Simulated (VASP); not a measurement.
# CeC (Fm-3m) in VASP: a series of runs

Runs on CeC. Level: PBEsol. Tasks: single point.

Everything below comes from runs of VASP 6.6.1. Logs are shortened: lines on timing, memory, paths and dates and some standing lists are left out, and cuts for length are marked.

**1. The crystal as given**

Symmetry: Fm-3m, No. 225, cubic system. The conventional cell has a = 5.192 Å, b = 5.192 Å, c = 5.192 Å, α = 90.00°, β = 90.00°, γ = 90.00°. Ce (site symmetry m-3m) is surrounded by 6 C at 2.60 Å. C (site symmetry m-3m) is surrounded by 6 Ce at 2.60 Å.

The cell comes from a database or a generator and needn't be the stable form of this composition.

**2. Single point, PBEsol**

INCAR

```
PREC = Accurate
ENCUT = 520
EDIFF = 1E-6
ISMEAR = -1
SIGMA = 0.03
LREAL = False
LASPH = True
NELM = 100
ALGO = Normal
ISIF = 2
LWAVE = False
LCHARG = True
GGA = PS
LELF = True
LVHAR = True
NBANDS = 15
```

KPOINTS

```
regular mesh
0
Gamma
  12 12 12
```

POSCAR

```
CeC
1.0
    0.0000000000      2.5960690000      2.5960690000
    2.5960690000      0.0000000000      2.5960690000
    2.5960690000      2.5960690000      0.0000000000
Ce C
1 1
Direct
    0.0000000000      0.0000000000      0.0000000000
    0.5000000000      0.5000000000      0.5000000000
```

Potentials or basis: VASP PAW PBE potentials, release 64 (Ce, C).

Run with:

```console
> cat potpaw_PBE.64/Ce/POTCAR potpaw_PBE.64/C/POTCAR > POTCAR
> mpirun -np 1 vasp_std > vasp.out
```

OUTCAR:

```text
PREC = Accurate
   ENCUT = 520
   EDIFF = 1E-6
   ISMEAR = -1
   LREAL = False
   LASPH = True
   NELM = 100
   ISIF = 2
   GGA = PS

 ion  position               nearest neighbor table
   1  0.000  0.000  0.000-   2 2.60   2 2.60   2 2.60   2 2.60   2 2.60   2 2.60
   2  0.500  0.500  0.500-   1 2.60   1 2.60   1 2.60   1 2.60   1 2.60   1 2.60

  LATTYP: Found a face centered cubic cell.
 ALAT       =     5.1921380000

  Lattice vectors:

 A1 = (   0.0000000000,   2.5960690000,   2.5960690000)
 A2 = (   2.5960690000,   0.0000000000,   2.5960690000)
 A3 = (   2.5960690000,   2.5960690000,   0.0000000000)

Analysis of symmetry for initial positions (statically):
=====================================================================
 Subroutine PRICEL returns:
 Original cell was already a primitive cell.

 Routine SETGRP: Setting up the symmetry group for a
 face centered cubic supercell.

 Subroutine GETGRP returns: Found 48 space group operations
 (whereof 48 operations were pure point group operations)
 out of a pool of 48 trial point group operations.

The static configuration has the point symmetry O_h .

Analysis of symmetry for dynamics (positions and initial velocities):
=====================================================================
 Subroutine PRICEL returns:
 Original cell was already a primitive cell.

 Routine SETGRP: Setting up the symmetry group for a
 face centered cubic supercell.

 Subroutine GETGRP returns: Found 48 space group operations
 (whereof 48 operations were pure point group operations)
 out of a pool of 48 trial point group operations.

The dynamic configuration has the point symmetry O_h .

 Subroutine INISYM returns: Found 48 space group operations
 (whereof 48 operations are pure point group operations),
 and found     1 'primitive' translations

----------------------------------------------------------------------------------------

                                     Primitive cell

  volume of cell :      34.9928

  direct lattice vectors                    reciprocal lattice vectors
     0.000000000  2.596069000  2.596069000    -0.192598887  0.192598887  0.192598887
     2.596069000  0.000000000  2.596069000     0.192598887 -0.192598887  0.192598887
     2.596069000  2.596069000  0.000000000     0.192598887  0.192598887 -0.192598887

  length of vectors
     3.671395989  3.671395989  3.671395989     0.333591058  0.333591058  0.333591058

  position of ions in fractional coordinates (direct lattice)
     0.000000000  0.000000000  0.000000000
     0.500000000  0.500000000  0.500000000

  ion indices of the primitive-cell ions
   primitive index   ion index
                 1           1
                 2           2

----------------------------------------------------------------------------------------

 KPOINTS: regular mesh

Automatic generation of k-mesh.
 Grid dimensions read from file:
 generate k-points for:   12   12   12

 Generating k-lattice:

  Cartesian coordinates                     Fractional coordinates (reciprocal lattice)
    -0.016049907  0.016049907  0.016049907     0.083333333  0.000000000  0.000000000
     0.016049907 -0.016049907  0.016049907     0.000000000  0.083333333  0.000000000
     0.016049907  0.016049907 -0.016049907     0.000000000  0.000000000  0.083333333

  Length of vectors
     0.027799255  0.027799255  0.027799255

  Shift w.r.t. Gamma in fractional coordinates (k-lattice)
     0.000000000  0.000000000  0.000000000

 Subroutine IBZKPT returns following result:
 ===========================================

 Found     72 irreducible k-points:

 Following reciprocal coordinates:
            Coordinates               Weight
  0.000000  0.000000  0.000000      1.000000
  0.083333  0.000000  0.000000      8.000000
  0.166667  0.000000  0.000000      8.000000
  0.250000  0.000000  0.000000      8.000000
  0.333333  0.000000  0.000000      8.000000
  0.416667  0.000000  0.000000      8.000000
[... 16 lines left out ...]
  0.500000  0.166667  0.000000     24.000000
 -0.416667  0.166667  0.000000     24.000000
 [... further k-points ...]
   k-points           NKPTS =     72   k-points in BZ     NKDIM =     72   number of bands    NBANDS=     15
   number of dos      NEDOS =    301   number of ions     NIONS =      2
   total plane-waves  NPLWV =  21952
   dimension x,y,z NGX =    28 NGY =   28 NGZ =   28
   dimension x,y,z NGXF=    56 NGYF=   56 NGZF=   56
   ions per type =               1   1
   NGX,Y,Z   is equivalent  to a cutoff of  12.68, 12.68, 12.68 a.u.
   NGXF,Y,Z  is equivalent  to a cutoff of  25.36, 25.36, 25.36 a.u.
 SYSTEM =  unknown system
   PREC   = accura    normal or accurate (medium, high low for compatibility)
   ISTART =      0    job   : 0-new  1-cont  2-samecut
   ICHARG =      2    charge: 1-file 2-atom 10-const
   ISPIN  =      1    spin polarized calculation?
   LNONCOLLINEAR =      F non collinear calculations
   LSORBIT =      F    spin-orbit coupling
   LASPH  =      T    aspherical Exc in radial PAW
   ENCUT  =  520.0 eV  38.22 Ry    6.18 a.u.   6.83  6.83  6.83*2*pi/ulx,y,z
   NELM   =    100;   NELMIN=  2; NELMDL= -5     # of ELM steps
   EDIFF  = 0.1E-05   stopping-criterion for ELM
   LREAL  =      F    real-space projection
   EDIFFG = 0.1E-04   stopping-criterion for IOM
   NSW    =      0    number of steps for IOM
   IBRION =     -1    ionic relax: 0-MD 1-quasi-New 2-CG
   NFREE  =      0    steps in history (QN), initial steepest desc. (CG)
   ISIF   =      2    stress and relaxation
   ISYM   =      2    0-nonsym 1-usesym 2-fastsym
   POTIM  = 0.5000    time-step for ionic-motion
   TEBEG  =    0.0;   TEEND  =   0.0 temperature during run
   PSTRESS=    0.0 pullay stress
   NELECT =      16.0000    total number of electrons
   NUPDOWN=      -1.0000    fix difference up-down
   EMIN   =  10.00;   EMAX   =-10.00  energy-range for DOS
   EFERMI =   0.00;   METHOD = LEGACY
   ISMEAR =    -1;   SIGMA  =   0.03  broadening in eV -4-tet -1-fermi 0-gaus
   EFERMI_NEDOS =   21; number of points for ismear=-14 and -15
   IALGO  =     38    algorithm
   IMIX   =      4    mixing-type and parameters
     AMIX     =   0.40;   BMIX     =  1.00
     AMIX_MAG =   1.60;   BMIX_MAG =  1.00
  volume/ion in A,a.u.               =      17.50       118.07
  Fermi-wavevector in a.u.,A,eV,Ry     =   1.261213  2.383348 21.642235  1.590659
  Thomas-Fermi vector in A             =   2.394684
   LORBIT       =      0    0 simple, 1 ext, 2 COOP (PROOUT), +10 PAW based schemes
   GGA     = PS    functional components
   LHFCALC =     F    Hartree Fock is set to
   AEXX    =    0.0000 exact exchange contribution
   IVDW    =     0    specifies the selected vdW correction
   LEPSILON=     F    determine dielectric tensor
   LRPA    =     F    only Hartree local field effects (RPA)
 non-spin polarized calculation
  energy-cutoff  :      520.00
  volume of cell :       34.99
 maximum number of plane-waves:       960
   NGX = 13   NGY = 13   NGZ = 13

 number of electron      16.0000000 magnetization

 Free energy of the ion-electron system (eV)
  ---------------------------------------------------
  ext. energy  EPLUGINS =         0.00000000
  ---------------------------------------------------
  free energy    TOTEN  =       -16.26426399 eV

  energy without entropy =      -16.25982821  energy(sigma->0) =      -16.26204610

 E-fermi :   7.2256     XC(G=0): -11.4295

 val. band max:        7.2136593565   @ k =   0.4167   0.3333   0.0833
 cond. band min:       7.2365116366   @ k =  -0.4167   0.4167   0.0000
 fundamental gap:      0.0228522802
 Fermi energy:         7.2256447254

 k-point     1 :       0.0000    0.0000    0.0000
  band No.  band energies     occupation
      1     -26.7070      2.00000
      2      -8.6870      2.00000
      3      -8.6870      2.00000
      4      -8.6870      2.00000
      5      -1.8311      2.00000
      6       6.6185      2.00000
      7       6.6185      2.00000
      8       6.6185      2.00000
      9       7.5062      0.00017
     10       8.1673      0.00000
     11       8.1673      0.00000
     12       8.1673      0.00000
     13       9.4695      0.00000
     14       9.4695      0.00000
     15       9.4695      0.00000

 k-point     2 :       0.0833    0.0000    0.0000
  band No.  band energies     occupation
      1     -26.6935      2.00000
      2      -8.8340      2.00000
      3      -8.6962      2.00000
      4      -8.6962      2.00000
      5      -1.6504      2.00000
      6       6.4727      2.00000
      7       6.5467      2.00000
      8       6.5467      2.00000
      9       7.4883      0.00031
     10       8.1115      0.00000
     11       8.1115      0.00000
     12       8.1683      0.00000
     13       9.0861      0.00000
     14       9.3618      0.00000
     15       9.3618      0.00000

 k-point     3 :       0.1667    0.0000    0.0000
  band No.  band energies     occupation
      1     -26.6562      2.00000
      2      -9.2055      2.00000
      3      -8.7213      2.00000
      4      -8.7213      2.00000
      5      -1.1831      2.00000
      6       6.0230      2.00000
      7       6.3334      2.00000
      8       6.3334      2.00000
      9       7.4675      0.00063
     10       8.0042      0.00000
     11       8.0042      0.00000
     12       8.1708      0.00000
     13       8.6210      0.00000
     14       8.8325      0.00000
     15       8.8325      0.00000
[... 343 lines left out ...]
 k-point    23 :       0.5000    0.1667    0.0000
  band No.  band energies     occupation
      1     -26.4832      2.00000
      2     -10.2483      2.00000
      3      -9.0863      2.00000
      4      -8.9302      2.00000
      5      -0.0849      2.00000
      6       4.7288      2.00000
      7       5.8518      2.00000
      8       6.0177      2.00000
      9       7.6733      0.00000
     10       7.8071      0.00000
     11       7.8275      0.00000
     12       8.0498      0.00000
     13       8.0698      0.00000
     14       8.1490      0.00000
     15       8.2725      0.00000

 k-point    24 :      -0.4167    0.1667    0.0000
  band No.  band energies     occupation
      1     -26.4796      2.00000
      2     -10.2689      2.00000
      3      -9.1463      2.00000
      4      -8.8858      2.00000
      5       0.0373      2.00000
      6       4.5535      2.00000
      7       5.6418      2.00000
      8       6.1553      2.00000
      9       7.7500      0.00000
     10       7.7773      0.00000
     11       7.8036      0.00000
     12       8.0633      0.00000
     13       8.0782      0.00000
     14       8.1469      0.00000
     15       8.2094      0.00000

 [... further k-points ...]

------------------------ aborting loop because EDIFF is reached ----------------------------------------

  FORCE on cell =-STRESS in cart. coord.  units (eV):
  Direction    XX          YY          ZZ          XY          YZ          ZX
  --------------------------------------------------------------------------------------
  -------------------------------------------------------------------------------------
  Total       -0.9828329     -0.9828329     -0.9828329      0.0000000     -0.0000000     -0.0000000
  in kB      -44.9999014    -44.9999014    -44.9999014      0.0000000     -0.0000000     -0.0000000
  external PRESSURE =     -44.9999014 kB  Pullay stress =       0.0000000 kB

 VOLUME and BASIS-vectors are now :
 -----------------------------------------------------------------------------
  energy-cutoff  :      520.00
  volume of cell :       34.99
      direct lattice vectors                 reciprocal lattice vectors
     0.000000000  2.596069000  2.596069000    -0.192598887  0.192598887  0.192598887
     2.596069000  0.000000000  2.596069000     0.192598887 -0.192598887  0.192598887
     2.596069000  2.596069000  0.000000000     0.192598887  0.192598887 -0.192598887

 POSITION                                       TOTAL-FORCE (eV/Angst)
 -----------------------------------------------------------------------------------
      0.00000      0.00000      0.00000        -0.000000     -0.000000     -0.000000
      2.59607      2.59607      2.59607         0.000000      0.000000      0.000000
 -----------------------------------------------------------------------------------
    total drift:                                0.000000      0.000000      0.000000

  FREE ENERGIE OF THE ION-ELECTRON SYSTEM (eV)
  ---------------------------------------------------
  free  energy   TOTEN  =       -16.2642639907 eV

  energy  without entropy=      -16.2598282098  energy(sigma->0) =      -16.26204610
```

Run time: 63 s. Hardware: 1 thread of Intel Xeon Platinum 8259CL at 2.50GHz (Skylake/Cascade Lake), shared host; peak memory 0.2 GiB.

Results:

```
Free energy            : -16.2643 eV
Pressure               : -4.5 GPa
Band gap on the k mesh : none (metal or under the smearing width)
```

Caveat: the PAW data sets were made with another functional, which shifts forces and pressure a little; without U or exact exchange the f levels are misplaced, which can close gaps and shift moments and volumes. The run has no spin-orbit coupling, so splittings on Ce are missing.

(Part 1 of 2 ends here.)
